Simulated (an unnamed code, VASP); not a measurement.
# InAs in two plane-wave programs, part 2 of 2

One calculation is typed for both programs; each brings its own data sets. How far apart do they land? The cell is taken from a series of runs on this material, whose earlier steps may have relaxed, scaled, displaced or heated it; both programs get it as it stands.

VASP 6.6.1 and the unnamed code.

So far: Set-up; VASP: zone-centre phonons, LDA.

## (2) VASP: zone-centre phonons, LDA (continued)

Level of this step: LDA; plane waves and PAW (As, In_d) (VASP).

Numbers of over 12 decimals in the logs are rounded to 6 here.

OUTCAR, selected parts (step 2):

```text
ion  position               nearest neighbor table
   1  0.750  0.750  0.750-   2 2.57   2 2.57   2 2.57   2 2.57
   2  0.000  0.000  0.000-   1 2.57   1 2.57   1 2.57   1 2.57

  LATTYP: Found a trigonal (rhomboedric) cell.
 ALAT       =     4.2027462567
 COS(alpha) =     0.4998111828

 Subroutine GETGRP returns: Found  6 space group operations
 (whereof  6 operations were pure point group operations)

The static configuration has the point symmetry C_3v.

   k-points           NKPTS =   1728   k-points in BZ     NKDIM =   1728   number of bands    NBANDS=     15

   dimension x,y,z NGX =    32 NGY =   32 NGZ =   32
   dimension x,y,z NGXF=    64 NGYF=   64 NGZF=   64

   ENCUT  =  500.0 eV  36.75 Ry    6.06 a.u.   7.66  7.66  7.66*2*pi/ulx,y,z

   NELECT =      18.0000    total number of electrons

 k-points in reciprocal lattice and weights: Points of the shifted mesh
   0.04166667  0.04166667  0.04166667       0.001
   0.04166667  0.04166667  0.12500000       0.001
   0.04166667  0.04166667  0.20833333       0.001
   0.04166667  0.04166667  0.29166667       0.001
   0.04166667  0.04166667  0.37500000       0.001
   0.04166667  0.04166667  0.45833333       0.001
   0.04166667  0.04166667  0.54166667       0.001
   0.04166667  0.04166667  0.62500000       0.001
   0.04166667  0.04166667  0.70833333       0.001
[...]
0.95833333  0.95833333  0.87500000       0.001
   0.95833333  0.95833333  0.95833333       0.001

 average (electrostatic) potential at core
       1 -52.6247       2 -95.6484

  Total        0.9535031      0.9535031      0.9535031      0.0004934      0.0004934      0.0004934
  in kB       29.0954601     29.0954601     29.0954601      0.0150561      0.0150561      0.0150561
  external PRESSURE =      29.0954601 kB  Pullay stress =       0.0000000 kB

  energy-cutoff  :      500.00
  volume of cell :       52.51
      direct lattice vectors                 reciprocal lattice vectors
    -0.000561099  2.971790351  2.971790351    -0.168201103  0.168232867  0.168232867
     2.971790351 -0.000561099  2.971790351     0.168232867 -0.168201103  0.168232867
     2.971790351  2.971790351 -0.000561099     0.168232867  0.168232867 -0.168201103

 POSITION                                       TOTAL-FORCE (eV/Angst)
 -----------------------------------------------------------------------------------
      4.45710      4.45710      4.45710        -0.000008     -0.000008     -0.000008
      0.00016      0.00016      0.00016         0.000008      0.000008      0.000008
 -----------------------------------------------------------------------------------
    total drift:                               -0.000002     -0.000002     -0.000002

 Eigenvectors and eigenvalues of the dynamical matrix
 ----------------------------------------------------

   1 f  =    6.842451 THz    42.992388 2PiTHz  228.239599 cm-1    28.298091 meV
             X         Y         Z           dx          dy          dz
      4.457104  4.457104  4.457104    -0.448982   -0.448982   -0.448982
      0.000161  0.000161  0.000161     0.362972    0.362972    0.362972

   2 f  =    6.841417 THz    42.985891 2PiTHz  228.205109 cm-1    28.293815 meV
             X         Y         Z           dx          dy          dz
      4.457104  4.457104  4.457104     0.239034   -0.628946    0.389912
      0.000161  0.000161  0.000161    -0.193248    0.508474   -0.315226

   3 f  =    6.841417 THz    42.985891 2PiTHz  228.205109 cm-1    28.293815 meV
             X         Y         Z           dx          dy          dz
      4.457104  4.457104  4.457104    -0.588238    0.087109    0.501129
      0.000161  0.000161  0.000161     0.475563   -0.070424   -0.405140

   4 f/i=    0.002679 THz     0.016836 2PiTHz    0.089378 cm-1     0.011081 meV
             X         Y         Z           dx          dy          dz
      4.457104  4.457104  4.457104    -0.362972   -0.362972   -0.362972
      0.000161  0.000161  0.000161    -0.448982   -0.448982   -0.448982

   5 f/i=    0.002769 THz     0.017399 2PiTHz    0.092369 cm-1     0.011452 meV
             X         Y         Z           dx          dy          dz
      4.457104  4.457104  4.457104    -0.151671   -0.348872    0.500543
      0.000161  0.000161  0.000161    -0.187606   -0.431529    0.619135

   6 f/i=    0.002769 THz     0.017399 2PiTHz    0.092369 cm-1     0.011452 meV
             X         Y         Z           dx          dy          dz
      4.457104  4.457104  4.457104    -0.490409    0.376556    0.113854
      0.000161  0.000161  0.000161    -0.606601    0.465772    0.140829

 ELASTIC MODULI CONTR FROM IONIC RELAXATION (kBar)
 Direction    XX          YY          ZZ          XY          YZ          ZX
 --------------------------------------------------------------------------------
 XX          -0.0005     -0.0000     -0.0000      0.0238      0.3943     -0.0205
 YY          -0.0000     -0.0005     -0.0000     -0.0205      0.0238      0.3943
 ZZ          -0.0000     -0.0000     -0.0005      0.3943     -0.0205      0.0238
 XY           0.0238     -0.0205      0.3943   -345.2748      0.7264      0.7264
 YZ           0.3943      0.0238     -0.0205      0.7264   -345.2748      0.7264
 ZX          -0.0205      0.3943      0.0238      0.7264      0.7264   -345.2748
 --------------------------------------------------------------------------------
```

## (3) the unnamed code: zone-centre phonons, LDA

The unnamed code runs on its PAW soft_1 files.

The same cell, functional (in two slightly different forms), mesh and smearing now go to the unnamed code, which takes its cutoff from its data sets.

File input.yaml:

```yaml
crystal:
  lattice:
    - [-0.0005610988, 2.9717903512, 2.9717903512]
    - [2.9717903512, -0.0005610988, 2.9717903512]
    - [2.9717903512, 2.9717903512, -0.0005610988]
  atoms:
    - { symbol: As, position: [0.7499729673, 0.7499729673, 0.7499729673] }
    - { symbol: In, position: [2.70327e-05, 2.70327e-05, 2.70327e-05] }
kpoints:
  mp_grid: { grid: [12, 12, 12], shift: [0.5, 0.5, 0.5] }
hamiltonian:
  xc: lda
  pseudopotentials: { kind: paw, paw: { folder: soft_1 }, xc_functional: pbe }
scf:
  occupations: { method: gaussian, width: 0.015 }
output:
  eigenvalues: true
phonons:
  method: dfpt
```

Launch:

```console
dft run input.yaml --threads 4 --pin off --max-ram 10240MiB --backend cpu --events-out ev --progress --plain --runs-dir out
```

The log of the run:

```text
Engine: dft, x86_64-unknown-linux-gnu
Pseudopotentials: kind: paw
Pseudopotential: As, paw, valence charge 15, recommended cutoff 420 eV (normal), soft_1/As.paw
Pseudopotential: In, paw, valence charge 13, recommended cutoff 420 eV (normal), soft_1/In.paw
Functional definition: SPW92
  exchange = slater_x
  correlation = pw_c
Crystal: 2 atoms, lattice volume = 52.506 Å³
Basis set: ecut = 420 eV, 965 PW (Γ), exchange–correlation on 60×60×60 points (8 copies of the dense FFT grid, shifted against one another)
Bands: 18, of which v1, the nominal top of the filled ones, is band 14 counted from 1 (13 counted from 0)
Symmetry: 6 space group operations
k-points: 468 of 1728 (irreducible under 2 space group operations, time reversal used)
Non-local potential: As, projectors of the file, l = 0: 2, l = 1: 2, l = 2: 3, l = 3: 1
Non-local potential: In, projectors of the file, l = 0: 2, l = 1: 2, l = 2: 2, l = 3: 1
PAW form: soft (Blöchl's): semilocal exchange-correlation on the pseudo side does not see the compensation charge
PAW frozen core: As, regenerated for the run's functional, and the local potential with it (the file was generated under x = pbe(κ = 0.804, μ = 0.219515), c = pbe(β = 0.066725))
PAW frozen core: In, regenerated for the run's functional, and the local potential with it (the file was generated under x = pbe(κ = 0.804, μ = 0.219515), c = pbe(β = 0.066725))
PAW one-centre angular grid: As, 590 points (default); XC on 64 Gauss nodes
PAW one-centre angular grid: In, 590 points (default); XC on 64 Gauss nodes
Initial density: superposition of atomic densities (chi_scale 0.1, normalization cell, long waves kept (reshape's long-wave potential 0.00 eV rms))
Initial wavefunctions: pseudopotential atomic-orbital guess
Functional: x = slater, c = lda
SCF iter   1: F=—  HF=-10231.420210 eV  |F-HF|=—  |Δ(HF+E_count)|=         —  Δρ=2.94e-2  dr2=4.07e-1  ethr=3.10e-3  ⟨swp⟩=6.0  Hψ=42853  notcnv=0
preconditioner: auto → none  [insulator: Δε(μ)=0.547 eV  Ē_g=14.893 eV  σ=0.015 eV  W_gap=1.00  n_scr=14 (ndim 8)  ℏωp=21.7 eV  f_vac=0.002  D(μ)=0.00/eV (n_scr^D=0)  ε∞_Penn≈3.1]
SCF iter   2: F=—  HF=-10231.303415 eV  |F-HF|=—  |Δ(HF+E_count)|=   1.17e-1  Δρ=1.31e-2  dr2=6.60e-2  ethr=1.45e-3  ⟨swp⟩=2.0  Hψ=14040  notcnv=0
SCF iter   3: F=—  HF=-10231.288551 eV  |F-HF|=—  |Δ(HF+E_count)|=   1.49e-2  Δρ=2.69e-3  dr2=7.95e-3  ethr=2.36e-4  ⟨swp⟩=2.7  Hψ=18015  notcnv=0
SCF iter   4: F=—  HF=-10231.284946 eV  |F-HF|=—  |Δ(HF+E_count)|=   3.61e-3  Δρ=7.39e-4  dr2=1.31e-4  ethr=2.84e-5  ⟨swp⟩=3.0  Hψ=18536  notcnv=0
SCF iter   5: F=—  HF=-10231.284975 eV  |F-HF|=—  |Δ(HF+E_count)|=   2.94e-5  Δρ=1.81e-4  dr2=5.70e-6  ethr=4.70e-7  ⟨swp⟩=3.0  Hψ=16816  notcnv=0
SCF iter   6: F=—  HF=-10231.284981 eV  |F-HF|=—  |Δ(HF+E_count)|=   5.78e-6  Δρ=2.30e-5  dr2=1.93e-7  ethr=2.04e-8  ⟨swp⟩=2.5  Hψ=15223  notcnv=0
SCF iter   7: F=—  HF=-10231.284981 eV  |F-HF|=—  |Δ(HF+E_count)|=   1.26e-7  Δρ=5.60e-6  dr2=1.43e-8  ethr=6.90e-10  ⟨swp⟩=2.9  Hψ=14480  notcnv=0
SCF iter   8: F=—  HF=-10231.284981 eV  |F-HF|=—  |Δ(HF+E_count)|=   1.40e-8  Δρ=6.30e-7  dr2=6.66e-11  ethr=5.10e-11  ⟨swp⟩=2.0  Hψ=14976  notcnv=0
SCF iter   9: F=-10231.284981 eV  HF=-10231.284981 eV  |F-HF|=0.00e0  |Δ(HF+E_count)|=  1.27e-11  Δρ=6.28e-8  dr2=1.16e-12  ethr=1.00e-12  ⟨swp⟩=6.0  Hψ=35932  notcnv=0
SCF 1 converged in 9 iterations: F = -10231.284981 eV  dr2 = 1.16e-12
  greatest PAW one-centre occupation: 0.999 electrons in one spin orbital (limit 2), on the As atom at site 0 (counted from 0), in its partial waves of l = 2
DFPT response loops at Γ: preconditioner auto → none (the input reference at scf.mixing.eps_inf says where Resta's filter doesn't serve); β = 0.50; Broyden in place of MSR1
SCF converged after 9 iterations
Free energy (F): -10231.284981 eV
Harris-Foulkes:  -10231.284981 eV  (|F-HF|=0.00e0)
Internal energy: -10231.284981 eV  (E = F + TS)
E sigma→0 (E₀):  -10231.284981 eV
Fermi energy:    8.263779 eV
--- Per-component energies (eV) ---
  E_band       = -310.704628
  E_kinetic    = 319.997154
  E_local      = -3416.491920  (includes V_loc(G=0)·N_el)
  E_nonlocal   = -59.404859
  E_hartree    = 1704.110612
  E_xc         = -213.019951
  E_vxc        = -165.559442  (∫ρ·V_xc dr)
  E_paw        = -6001.972815  (= ΣΔE_a)
  E_vpaw       = -397.466819  (= ΣTr[D̂ρ^β])
  E_aug_tail   = 0.000055  (compensation charges beyond the density's cutoff)
  E_ewald      = -2566.863020
  E_core_change = 2.359764  (= ΣΔE_core)
  E_smearing   = -0.000000  (= −TS)
  E_closure    = -0.000000  (closes the sum)
  Σ components = -10231.284981   (vs F -10231.284981, Δ=0.00e0)
--- Band table (eV; the first three rows and the last of 468) ---
  k-point 0: bands = [... 10 lower, -4.2038, 7.3792, 8.0325, 8.0325, 8.4947, 11.9191, 11.9541, 11.9541]
  k-point 1: bands = [... 10 lower, -4.0970, 6.4530, 7.7414, 7.9802, 9.1363, 11.8808, 12.0465, 12.3413]
  k-point 2: bands = [... 10 lower, -3.8425, 5.2046, 7.4164, 7.7610, 9.4581, 12.2471, 12.3423, 12.8126]
  k-point 467: bands = [... 10 lower, -2.5720, 1.9669, 6.8232, 6.9482, 9.1352, 12.6226, 12.7797, 14.9034]
--- Phonons (Γ-DFPT): 2 representative perturbations + reference, on 468 of 1728 k-points (Σ response iterations 6) ---
  k mesh reduced under 2 symmetry operations, with k and −k counted as one. Each operation leaves every solved perturbation unchanged. A smaller set is not used because it would not reduce the number of displacements times k-points to solve
  ASR residual: 8.298e-5 → 0.000e0 eV/Å²; symmetrization residual: 2.266e-5 eV/Å²
  ASR residual per site (eV/Å²): 3.25e-5 8.30e-5
  Γ frequencies (cm⁻¹): 0.00 0.00 0.00 227.14 227.14 227.20
  non-analytic LO–TO correction: not included (Born effective charges unavailable; polar crystals: no LO–TO splitting at Γ)
```

Run time: 26 s. Hardware: 4 threads of AMD EPYC 7B13 (Zen 3), shared host; peak memory 1.5 GiB.

The column dr2 measures how far the density is from self-consistency, as an energy; F and HF (Harris–Foulkes) agree once it is small.

## (4) Comparison

Known differences besides the potentials themselves: the two LDA forms differ slightly; the data sets hold 28 valence electrons in the unnamed code (on its PAW soft_1 files) and 18 in VASP; the cutoff is 420 eV in the unnamed code and 500 eV in VASP; VASP's log shows a relativistic correction to its local exchange, the unnamed code's none. Total energies have different zeros and are not compared.

Compared:

```tsv
quantity	unnamed code	VASP	difference
optical mode 1 to 3 (cm⁻¹)	227.1	228.2	-0.47 %
```

Modes are paired by rising frequency, not by their patterns, so a pair may set unlike modes beside each other; they are those without the splitting of longitudinal modes.

## (5) Results

```json
{
  "r.m.s. difference of the optical zone-centre modes, each program's sorted by frequency (zone-centre phonons, LDA)": "1.1 cm⁻¹"
}
```

The r.m.s. difference of the optical zone-centre modes, each program's sorted by frequency is 1.1 cm⁻¹ (zone-centre phonons, LDA). The data sets hold unlike numbers of valence electrons (28 in the unnamed code and 18 in VASP), so part of the differences may come from the potentials. Such differences can come from data sets, numerical settings and the points named under the comparisons, not from the functional's error against experiment.

[Lines on the potential files, build, host, timing and source positions are cut from VASP's logs without a mark.]

[Logs are printed without paths, hosts, clocks, repeated set-up lines and the standing remarks that a program may print on its own settings, such as how far it seeks lower states.]

[Hosts, paths, dates, database ids (printed as entryN), source tags and the programs' standing remarks are cut or masked in the printed files.]

[VASP runs that did not converge can be left out without a line of their own.]
